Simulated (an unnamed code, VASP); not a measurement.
# Cu2O (Cuprite): VASP beside the unnamed code, part 2 of 2

Aim: how closely do two programs agree when they are given the same cell, functional and k mesh?

VASP 6.6.1 and the unnamed code.

So far: The starting structure; VASP: band structure, r2SCAN-EpsX.

The database entry behind the starting cell differs from later determinations by our own check (0.1 to 0.3 % short, probably kX units), so it need not match the best structure at ambient conditions.

**3. The unnamed code: band structure, r2SCAN-EpsX**

Level of this step: the unnamed code beside VASP: Kohn-Sham DFT, plane waves, r2SCAN-EpsX (unnamed code).

The unnamed code runs on its default PAW (the set named soft_2) files.

The same cell, functional, mesh and smearing now go to the unnamed code, which takes its cutoff from its data sets.

Contents of input.yaml:

```yaml
crystal:
  lattice:
    - [4.26, 0.0, 0.0]
    - [0.0, 4.26, 0.0]
    - [0.0, 0.0, 4.26]
  atoms:
    - { symbol: Cu, position: [0.25, 0.25, 0.25] }
    - { symbol: Cu, position: [0.25, 0.75, 0.75] }
    - { symbol: Cu, position: [0.75, 0.75, 0.25] }
    - { symbol: Cu, position: [0.75, 0.25, 0.75] }
    - { symbol: O, position: [0.0, 0.0, 0.0] }
    - { symbol: O, position: [0.5, 0.5, 0.5] }
hamiltonian:
  xc: { exchange: r2scan, correlation: r2scan, exx: { coeff: 0.11 } }
  pseudopotentials: { kind: paw }
kpoints:
  mp_grid: { grid: [3, 3, 3] }
  band_path:
    path:
      - [0.0, 0.0, 0.0]
      - [0.0, 0.3, 0.0]
      - [0.0, 0.5, 0.0]
      - [0.3, 0.5, 0.0]
      - [0.5, 0.5, 0.0]
      - [0.2, 0.2, 0.0]
      - [0.1, 0.1, 0.1]
      - [0.4, 0.4, 0.4]
      - [0.4, 0.5, 0.4]
      - [0.1, 0.5, 0.1]
      - [0.5, 0.5, 0.1]
      - [0.5, 0.5, 0.5]
    npoints: 1
scf:
  occupations: { method: gaussian, width: 0.02 }
  n_extra_bands: 9
output:
  forces: true
  stress: true
  eigenvalues: true
  write_density: true
  write_potential: true
  elf: true
  volumetric_format: npy
```

The run is started by

```bash
$ dft run input.yaml --threads 4 --pin off --max-ram 9216MiB --backend cpu --events-out ev --progress --plain --runs-dir out
```

Numbers of over 12 decimals in the logs are rounded to 6 here.

The program printed:

```text
Warning: output.stress: scf.convergence.dr2_threshold = 1e-7 eV (the SCF's general default) is looser than the 6e-10 eV advised for a printed stress (1e-10 eV for each atom of the cell: 6). What an SCF threshold leaves in a stress goes as its square root, and in the free energy as the threshold itself, and one threshold admits the most on a small cell: [figures from the program's tests cut] Set scf.convergence.dr2_threshold to 6e-10 eV or tighter. The threshold is an SCF's pass mark: one that does not reach it within its budget of iterations ends unconverged, or closes short of it on a stop that the run arms, and scf.convergence.dr2_threshold's page says what that costs each kind of run
Warning: output.stress: scf.exx.energy_threshold = 1e-6 eV is looser than the 6e-8 eV advised for a stress under a hybrid functional (1e-8 eV for each atom of the cell: 6). Every SCF of the exchange loop can meet its threshold on dr2 while the loop round them stops early: no threshold on dr2 bounds what that leaves in the stress. Set scf.exx.energy_threshold to 6e-8 eV or tighter. The threshold is the loop's pass mark: a loop that does not reach it within its budget of cycles ends unconverged, and scf.exx.energy_threshold's page has the law
scf.n_extra_bands = 9 over 44 filled bands (N_el = 88.0): the run solves 53 bands
Engine: dft, x86_64-unknown-linux-gnu
Pseudopotentials: kind: paw
Pseudopotential: Cu, paw, valence charge 19, recommended cutoff 500 eV (meta_gga), Cu.paw
Pseudopotential: O, paw, valence charge 6, recommended cutoff 500 eV (meta_gga), O.paw
Functional definition: unnamed
  parameter a_1 = 0.11
  exchange = (1 - a_1)*r2scan_x + a_1*exact_x
  correlation = r2scan_c
Crystal: 6 atoms, lattice volume = 77.309 Å³
Basis set: ecut = 500 eV, 1935 PW (Γ), exchange–correlation on 128×128×128 points (64 copies of the dense FFT grid, shifted against one another)
Bands: 53, of which v1, the nominal top of the filled ones, is band 44 counted from 1 (43 counted from 0)
Symmetry: 48 space group operations
Space group: Pn-3m (ITA 224), of the structure as read, at distance tolerance 4.3e-5 Å
k-points: 4 of 27
Non-local potential: Cu, projectors of the file, l = 0: 3, l = 1: 2, l = 2: 3, l = 3: 1
Non-local potential: O, projectors of the file, l = 0: 2, l = 1: 2, l = 2: 1
PAW form: soft (Blöchl's): semilocal exchange-correlation on the pseudo side does not see the compensation charge
PAW frozen core: Cu, regenerated for the run's functional, and the local potential with it (the file was generated under x = pbe(κ = 0.804, μ = 0.219515), c = pbe(β = 0.066725))
PAW frozen core: O, regenerated for the run's functional, and the local potential with it (the file was generated under x = pbe(κ = 0.804, μ = 0.219515), c = pbe(β = 0.066725))
PAW one-centre angular grid: Cu, 590 points (default); XC on 160 Gauss nodes
PAW one-centre angular grid: O, 302 points (default); XC on 160 Gauss nodes
Initial density: superposition of atomic densities (neutral atoms: chi_scale 0, normalization atom), corrected by the library's trained network
Initial wavefunctions: pseudopotential atomic-orbital guess
Functional: x = r2scan, c = r2scan; τ floored in thin density (d = 2e-4 eV/Å³), warm-up for x = 0.89 r2scan + 0.11 exact, c = r2scan; τ floored in thin density (d = 2e-4 eV/Å³)
SCF iter   1: F=—  HF=-27659.874316 eV  |F-HF|=—  |Δ(HF+E_count)|=         —  Δρ=3.52e-2  dr2=5.73e-1  dr2_τ=1.18e-1  ethr=1.77e-3  ⟨swp⟩=10.2  Hψ=953  notcnv=0
preconditioner: auto → none  [insulator: Δε(μ)=0.755 eV  Ē_g=10.763 eV  σ=0.020 eV  W_gap=1.00  n_scr=26 (ndim 8)  ℏωp=31.6 eV  f_vac=0.022  D(μ)=0.00/eV (n_scr^D=0)]
SCF iter   2: F=—  HF=-27660.011654 eV  |F-HF|=—  |Δ(HF+E_count)|=   1.37e-1  Δρ=4.17e-2  dr2=7.80e-1  dr2_τ=5.69e-3  ethr=6.51e-4  ⟨swp⟩=4.2  Hψ=658  notcnv=0
iter 3 solved again at ethr=5.26e-6 eV; its pass at ethr=6.51e-4 eV (dr2=4.63e-3 eV) is discarded
SCF iter   3: F=—  HF=-27659.811591 eV  |F-HF|=—  |Δ(HF+E_count)|=   2.00e-1  Δρ=3.98e-3  dr2=4.23e-3  dr2_τ=7.02e-4  ethr=5.26e-6  ⟨swp⟩=3.5  Hψ=996  notcnv=0
SCF iter   4: F=—  HF=-27659.810305 eV  |F-HF|=—  |Δ(HF+E_count)|=   1.29e-3  Δρ=1.59e-3  dr2=1.65e-3  dr2_τ=4.17e-4  ethr=4.80e-6  ⟨swp⟩=4.0  Hψ=647  notcnv=0
SCF iter   5: F=—  HF=-27659.810122 eV  |F-HF|=—  |Δ(HF+E_count)|=   1.83e-4  Δρ=3.96e-4  dr2=9.74e-5  dr2_τ=3.13e-6  ethr=1.88e-6  ⟨swp⟩=3.0  Hψ=457  notcnv=0
SCF iter   6: F=-27659.810105 eV  HF=-27659.810123 eV  |F-HF|=1.84e-5  |Δ(HF+E_count)|=   1.21e-6  Δρ=2.43e-4  dr2=3.60e-5  dr2_τ=1.56e-6  ethr=1.11e-7  ⟨swp⟩=3.0  Hψ=496  notcnv=0
SCF 1 stopped early in 6 iterations: F = -27659.810105 eV  dr2 = 3.60e-5
  greatest PAW one-centre occupation: 1.000 electrons in one spin orbital (limit 2), on the Cu atom at site 3 (counted from 0), in its partial waves of l = 0
Initial density: handed on by an earlier stage of this run
Initial wavefunctions: those handed on with the density
Functional: x = 0.89 r2scan + 0.11 exact, c = r2scan; τ floored in thin density (d = 2e-4 eV/Å³)
Frozen-core exchange: fock
SCF iter   1: F=—  HF=-27655.726106 eV  |F-HF|=—  |Δ(HF+E_count)|=         —  Δρ=2.13e-2  dr2=2.50e-1  dr2_τ=6.08e-4  ethr=4.10e-7  ⟨swp⟩=5.5  Hψ=953  notcnv=0
preconditioner: auto → none  [insulator: Δε(μ)=1.721 eV  Ē_g=11.972 eV  σ=0.020 eV  W_gap=1.00  n_scr=26 (ndim 8)  ℏωp=31.6 eV  f_vac=0.026  D(μ)=0.00/eV (n_scr^D=0)]
SCF iter   2: F=—  HF=-27655.682218 eV  |F-HF|=—  |Δ(HF+E_count)|=   4.39e-2  Δρ=2.85e-3  dr2=5.24e-3  dr2_τ=2.59e-4  ethr=4.10e-7  ⟨swp⟩=5.0  Hψ=842  notcnv=0
SCF iter   3: F=—  HF=-27655.688616 eV  |F-HF|=—  |Δ(HF+E_count)|=   6.40e-3  Δρ=2.19e-3  dr2=2.74e-3  dr2_τ=3.89e-5  ethr=4.10e-7  ⟨swp⟩=4.0  Hψ=658  notcnv=0
SCF iter   4: F=—  HF=-27655.688231 eV  |F-HF|=—  |Δ(HF+E_count)|=   3.85e-4  Δρ=3.20e-4  dr2=4.92e-5  dr2_τ=7.43e-6  ethr=4.10e-7  ⟨swp⟩=4.0  Hψ=609  notcnv=0
SCF iter   5: F=—  HF=-27655.688341 eV  |F-HF|=—  |Δ(HF+E_count)|=   1.10e-4  Δρ=2.98e-4  dr2=3.83e-5  dr2_τ=2.50e-7  ethr=4.77e-8  ⟨swp⟩=4.0  Hψ=524  notcnv=0
SCF iter   6: F=-27655.688329 eV  HF=-27655.688331 eV  |F-HF|=2.20e-6  |Δ(HF+E_count)|=   9.40e-6  Δρ=8.47e-5  dr2=3.50e-6  dr2_τ=3.73e-8  ethr=4.30e-8  ⟨swp⟩=3.2  Hψ=409  notcnv=0
SCF 2 stopped early in 6 iterations: F = -27655.688329 eV  dr2 = 3.50e-6
hybrid outer 1: dexx = +7.332e-3 eV, tail = 1.79e-5 eV
Frozen-core exchange: fock
SCF iter   1: F=—  HF=-27655.688439 eV  |F-HF|=—  |Δ(HF+E_count)|=         —  Δρ=4.35e-5  dr2=1.32e-6  dr2_τ=4.32e-8  ethr=1.02e-7  ⟨swp⟩=3.2  Hψ=459  notcnv=0
preconditioner: auto → none  [insulator: Δε(μ)=1.728 eV  Ē_g=11.843 eV  σ=0.020 eV  W_gap=1.00  n_scr=26 (ndim 8)  ℏωp=31.6 eV  f_vac=0.029  D(μ)=0.00/eV (n_scr^D=0)]
SCF iter   2: F=—  HF=-27655.688440 eV  |F-HF|=—  |Δ(HF+E_count)|=   1.52e-7  Δρ=7.19e-6  dr2=3.25e-8  dr2_τ=3.95e-9  ethr=1.29e-9  ⟨swp⟩=4.0  Hψ=576  notcnv=0
SCF iter   3: F=—  HF=-27655.688440 eV  |F-HF|=—  |Δ(HF+E_count)|=   1.71e-7  Δρ=1.20e-5  dr2=7.61e-8  dr2_τ=5.36e-10  ethr=1.47e-11  ⟨swp⟩=4.0  Hψ=651  notcnv=0
SCF iter   4: F=-27655.688440 eV  HF=-27655.688440 eV  |F-HF|=1.12e-9  |Δ(HF+E_count)|=   1.41e-8  Δρ=1.88e-6  dr2=2.09e-9  dr2_τ=2.31e-11  ethr=1.47e-11  ⟨swp⟩=4.0  Hψ=567  notcnv=0
SCF 3 converged in 4 iterations: F = -27655.688440 eV  dr2 = 2.09e-9
  Residual-converged pass: ⟨swp⟩=2.2  Hψ=330  notcnv=0  max |occ|·‖R‖ = 2.1e-6 eV (tolerance 2.4e-6 eV)  dr2=2.07e-9  dr2_τ=2.21e-11  dr2_onsite=6.05e-10  max |Δocc| = 0.0e0
hybrid outer 2: dexx = +1.821e-7 eV, tail = 7.71e-9 eV, Δε = 1.68e-3 eV (about 4.66e-5 eV left of the loop's levels)
NSCF: frozen V_eff on 12 k-points
hybrid SCF converged: 2 outer / 10 inner (+6 warm-up), last move |dexx| = 1.82e-7 eV, tail = 7.71e-9 eV
Stability not checked: this state was not tested for a lower state beside it, because the functional holds exact exchange (a hybrid, or Hartree-Fock), whose exchange loop this test does not read (fock_operator; see scf.lower_state_search)
Free energy (F): -27655.688440 eV
Frozen-core exchange: fock
Harris-Foulkes:  -27655.688440 eV  (|F-HF|=1.12e-9)
Internal energy: -27655.688440 eV  (E = F + TS)
E sigma→0 (E₀):  -27655.688440 eV
Fermi energy:    11.067894 eV
--- Per-component energies (eV) ---
  E_band       = -2052.273327
  E_kinetic    = 1548.906402
  E_local      = -19831.518008  (includes V_loc(G=0)·N_el)
  E_nonlocal   = 1715.336215
  E_hartree    = 8695.939252
  E_xc         = -426.658266
  E_vxc        = -623.568774  (∫ρ·V_xc dr)
  E_exx        = -225.065443  (= α·E_x^exact, valence–valence)
  E_paw        = -6880.842086  (= ΣΔE_a)
  E_vpaw       = -1844.216396  (= ΣTr[D̂ρ^β])
  E_aug_tail   = 0.002661  (compensation charges beyond the density's cutoff)
  E_vtau       = 41.044249  (kinetic-family band-sum trace: ∫τ·v_τ [+ j·A + Jᵃ·Aᵃ] dr)
  E_ewald      = -12250.259150
  E_core_change = -1.530016  (= ΣΔE_core)
  E_smearing   = -0.000000  (= −TS)
  E_closure    = -0.000000  (closes the sum)
  Σ components = -27655.688440   (vs F -27655.688440, Δ=0.00e0)
--- Forces (eV/Å), atoms counted from 1 ---
  atom   1  Cu     0.00000000    -0.00000000     0.00000000
  atom   2  Cu     0.00000000     0.00000000     0.00000000
  atom   3  Cu     0.00000000    -0.00000000     0.00000000
  atom   4  Cu     0.00000000     0.00000000    -0.00000000
  atom   5  O      0.00000000     0.00000000    -0.00000000
  atom   6  O      0.00000000     0.00000000    -0.00000000
  max |Σ_I F_I| component: 3.47e-18 eV/Å
--- Stress (GPa, compression-positive) ---
       -0.844707      -0.000000       0.000000
       -0.000000      -0.844707       0.000000
        0.000000       0.000000      -0.844707
  P = ⅓ Tr σ = -0.8447 GPa (-8.447 kbar)
--- Band table (eV) ---
  k-point 0: bands = [... 40 lower, 8.2546, 10.2035, 10.2035, 10.2035, 11.9320, 12.5374, 12.5374, 19.8595, ... 5 higher]
  k-point 1: bands = [... 40 lower, 8.4635, 8.4635, 9.9737, 9.9737, 12.8703, 14.0788, 14.1546, 17.5248, ... 5 higher]
  k-point 2: bands = [... 40 lower, 8.5529, 8.5902, 9.5154, 9.7753, 13.2927, 13.8267, 15.0594, 15.9001, ... 5 higher]
  k-point 3: bands = [... 40 lower, 8.7884, 9.3130, 9.3130, 9.5143, 13.7780, 14.4398, 14.4398, 15.6855, ... 5 higher]
```

Run time: 35 s. Hardware: 4 threads of Intel Xeon Platinum 8488C (Sapphire Rapids), shared host; peak memory 0.96 GiB.

**4. Differences**

Known differences besides the PAW data sets themselves: exact exchange at q = 0 is treated differently, which shows on coarse meshes; VASP keeps PBE cores, the unnamed code makes them for the functional; the data sets hold 88 valence electrons in the unnamed code (default PAW (the set named soft_2) files) and 56 in VASP; the cutoff is 500 eV in the unnamed code and 520 eV in VASP; VASP takes a coarser grid for exact exchange (PRECFOCK = Fast). Total energies have different zeros and are not compared.

Both answers:

```csv
quantity,unnamed code,VASP,difference
gap over the path points (eV),1.728,1.737,-0.008
```

Levels at points of the path, from each program's valence-band top (eV; 4 filled, then empty):

```csv
k (reciprocal lattice),unnamed code,VASP
0.000 0.000 0.000,-1.95 0.00 0.00 0.00 1.73 2.33 2.33,-1.95 0.00 0.00 0.00 1.74 2.36 2.36
0.000 0.300 0.000,-1.81 -1.72 -0.19 -0.19 2.50 3.61 3.90,-1.81 -1.71 -0.20 -0.20 2.51 3.63 3.92
0.000 0.500 0.000,-1.52 -1.52 -0.35 -0.35 3.52 3.52 5.44,-1.51 -1.51 -0.35 -0.35 3.53 3.53 5.46
0.300 0.500 0.000,-1.58 -1.58 -0.57 -0.57 3.40 3.40 5.17,-1.56 -1.56 -0.57 -0.57 3.41 3.41 5.18
0.500 0.500 0.000,-1.54 -1.54 -0.68 -0.68 3.12 3.12 5.19,-1.53 -1.53 -0.68 -0.68 3.13 3.13 5.21
0.200 0.200 0.000,-1.93 -1.18 -0.50 -0.18 2.40 3.49 3.94,-1.92 -1.17 -0.50 -0.18 2.40 3.51 3.95
0.100 0.100 0.100,-2.01 -0.47 -0.47 -0.07 2.00 3.05 3.05,-2.01 -0.46 -0.46 -0.07 2.00 3.07 3.07
0.400 0.400 0.400,-1.03 -0.83 -0.77 -0.77 3.64 3.88 3.88,-1.03 -0.84 -0.77 -0.77 3.66 3.90 3.90
0.400 0.500 0.400,-0.87 -0.86 -0.86 -0.67 3.56 3.71 3.96,-0.87 -0.86 -0.85 -0.67 3.58 3.73 3.98
0.100 0.500 0.100,-1.60 -1.50 -0.43 -0.40 3.53 3.63 5.11,-1.59 -1.49 -0.43 -0.40 3.54 3.64 5.13
```

Among the levels compared (up to four filled and three empty ones at each point), filled levels agree within 13 meV and empty ones within 25 meV.

**5. Results**

```
difference in gap over the path points (band structure, r2SCAN-EpsX) : -0.0084 eV
```

In words: The difference in gap over the path points is -0.0084 eV (band structure, r2SCAN-EpsX), within the 0.08 eV picked in this series as the mark of a large difference. How closely two codes agree says nothing of how well the functional describes the real material.

[Lines on the potential files, build, host, timing and source positions are cut from VASP's logs without a mark.]

[Logs are printed without paths, hosts, clocks, repeated set-up lines and the standing remarks that a program may print on its own settings, such as how far it seeks lower states.]

[Hosts, paths, dates, database ids (printed as entryN), source tags and the programs' standing remarks are cut or masked in the printed files.]
